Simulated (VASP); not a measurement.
# BAs, excitations by TDDFT: which settings are enough?

BAs, F-43m (no. 216), 2 atoms in the cell. PBE, TDDFT by the Casida equation; PAW potentials As_GW, B_GW (PBE set). VASP 6.6.1.

Wanted: first bright excitation within 0.05 eV; spectrum broadened by 0.3 eV (imaginary part of ε) within 12 %.

Kernel: local xc kernel.

POSCAR:
```
BAs
1.0
    0.0000000000      2.3885000000      2.3885000000
    2.3885000000      0.0000000000      2.3885000000
    2.3885000000      2.3885000000      0.0000000000
As B
1 1
Direct
    0.7500000000      0.7500000000      0.7500000000
    0.0000000000      0.0000000000      0.0000000000
```

The series start from Conduction bands in the pairs: 4; Valence bands in the pairs: 3; Largest pair energy, which also ends the spectrum (eV): 25; Cutoff of the response function (eV): 150; Grid for exchange-like terms: Normal; k mesh: 6 × 6 × 6. Each series keeps the choices made before it, and each single choice may use up half of a tolerance. Times cover all steps of a run.

## Conduction bands in the pairs

| Conduction bands in the pairs | First bright excitation (eV) | Spectrum broadened by 0.3 eV (imaginary part of ε), largest deviation against the largest value | Time (s) |
|---|---|---|---|
| 1 | 3.272 | 20 % | 8.1 |
| 2 | 3.272 | 9 % | 12 |
| 4 | 3.273 | 1.9 % | 21 |
| 8 (reference) | 3.273 | 0 % | 73 |

Chosen: 4, the loosest value from which every tighter one stays within half of the tolerance.

## Valence bands in the pairs

| Valence bands in the pairs | First bright excitation (eV) | Spectrum broadened by 0.3 eV (imaginary part of ε), largest deviation against the largest value |
|---|---|---|
| 1 | 3.273 | 21 % |
| 2 | 3.272 | 2.1 % |
| 3 | 3.273 | 0.44 % |
| 4 (reference) | 3.273 | 0 % |

Chosen: 2.

## Largest pair energy, which also ends the spectrum (eV)

| Largest pair energy, which also ends the spectrum (eV) | First bright excitation (eV) | Spectrum broadened by 0.3 eV (imaginary part of ε), largest deviation against the largest value |
|---|---|---|
| 9 | 3.272 | 23 % |
| 13 | 3.272 | 1.9 % |
| 18 | 3.272 | 0.076 % |
| 25 (reference) | 3.272 | 0 % |

Chosen: 13.

## Cutoff of the response function (eV)

| Cutoff of the response function (eV) | First bright excitation (eV) | Spectrum broadened by 0.3 eV (imaginary part of ε), largest deviation against the largest value |
|---|---|---|
| 40 | 3.272 | 2.5 % |
| 80 | 3.272 | 0.036 % |
| 150 (reference) | 3.272 | 0 % |

Chosen: 40.

## Grid for exchange-like terms

| Grid for exchange-like terms | First bright excitation (eV) | Spectrum broadened by 0.3 eV (imaginary part of ε), largest deviation against the largest value | Time (s) |
|---|---|---|---|
| Normal | 3.272 | 0 % | 11 |
| Fast | 3.272 | 0.0031 % | 9.9 |

Chosen: Normal; no other choice that stays within half of the tolerance saves 30 % of the time.

## k mesh

| k mesh | First bright excitation (eV) | Spectrum broadened by 0.3 eV (imaginary part of ε), largest deviation against the largest value |
|---|---|---|
| 4 × 4 × 4 | 3.260 | 77 % |
| 6 × 6 × 6 | 3.272 | 26 % |
| 8 × 8 × 8 (reference) | 3.273 | 0 % |

Chosen: 8 × 8 × 8; the next looser run is off by more than half of the tolerance, so convergence isn't shown beyond this value.

## All choices together

| Input | First bright excitation (eV) | Spectrum broadened by 0.3 eV (imaginary part of ε), largest deviation against the largest value |
|---|---|---|
| default band counts on the coarsest mesh (naive) | 3.263 | 83 % |
| chosen settings | 3.273 | 4.3 % |
| reference settings throughout | 3.274 | 0 % |

The chosen settings stay within the tolerance of the reference run, but the reference itself isn't shown to be converged in: k mesh.

## The input

INCAR.step1:
```
ALGO = Normal
CSHIFT = 0.1
EDIFF = 1E-7
ENCUT = 320
GGA = PE
ISMEAR = 0
KPAR = 4
LASPH = True
LCHARG = False
LOPTICS = True
LWAVE = True
NBANDS = 16
NEDOS = 2000
PREC = Accurate
SIGMA = 0.02
```

INCAR.step2:
```
ALGO = TDHF
ANTIRES = 0
CSHIFT = 0.15
EDIFF = 1E-7
ENCUT = 320
ENCUTGW = 40
GGA = PE
IBSE = 2
ISMEAR = 0
ISTART = 1
KPAR = 4
LADDER = False
LASPH = True
LCHARG = False
LFXC = True
LHARTREE = True
LWAVE = False
NBANDS = 16
NBANDSO = 2
NBANDSV = 4
NBSEEIG = 4
NOMEGA = 1000
OMEGAMAX = 13
PREC = Accurate
PRECFOCK = Normal
SIGMA = 0.02
```

KPOINTS:
```
Automatic mesh
0
Gamma
  8 8 8
  0 0 0
```

Commands (each step's output is kept before the next begins):
```
cat potpaw_PBE.64/As_GW/POTCAR potpaw_PBE.64/B_GW/POTCAR > POTCAR
cp INCAR.step1 INCAR
mpirun -np 4 vasp_std > vasp.out
cp INCAR.step2 INCAR
mpirun -np 4 vasp_std > vasp.out
```

Limits: The 8×8×8 mesh is coarse for a spectrum: peaks stand apart that a denser mesh merges; the pairs hold 2 valence and 4 conduction bands, and what lies beyond is missing from ε; spectra are compared up to 13 eV; so few valence bands can cut through the threefold valence top of a cubic crystal, which spoils intensities and symmetry; the energy is what holds; A local kernel gives no bound excitons in a crystal.

The chosen input took VASP 6.6.1 68 s on 4 cores (Intel Xeon Platinum 8375C @ 2.90GHz (Ice Lake)), a shared host.

## An input that fails: more empty bands than computed

VASP's message: The number of conduction bands in the BSE kernel exeeds NBANDS.Reduce NBANDSV or redo the preceeding steps with larger NBANDS.

Changes against the starting input:
```
(step 2)
- NBANDSV = 4
+ NBANDSV = 400
```
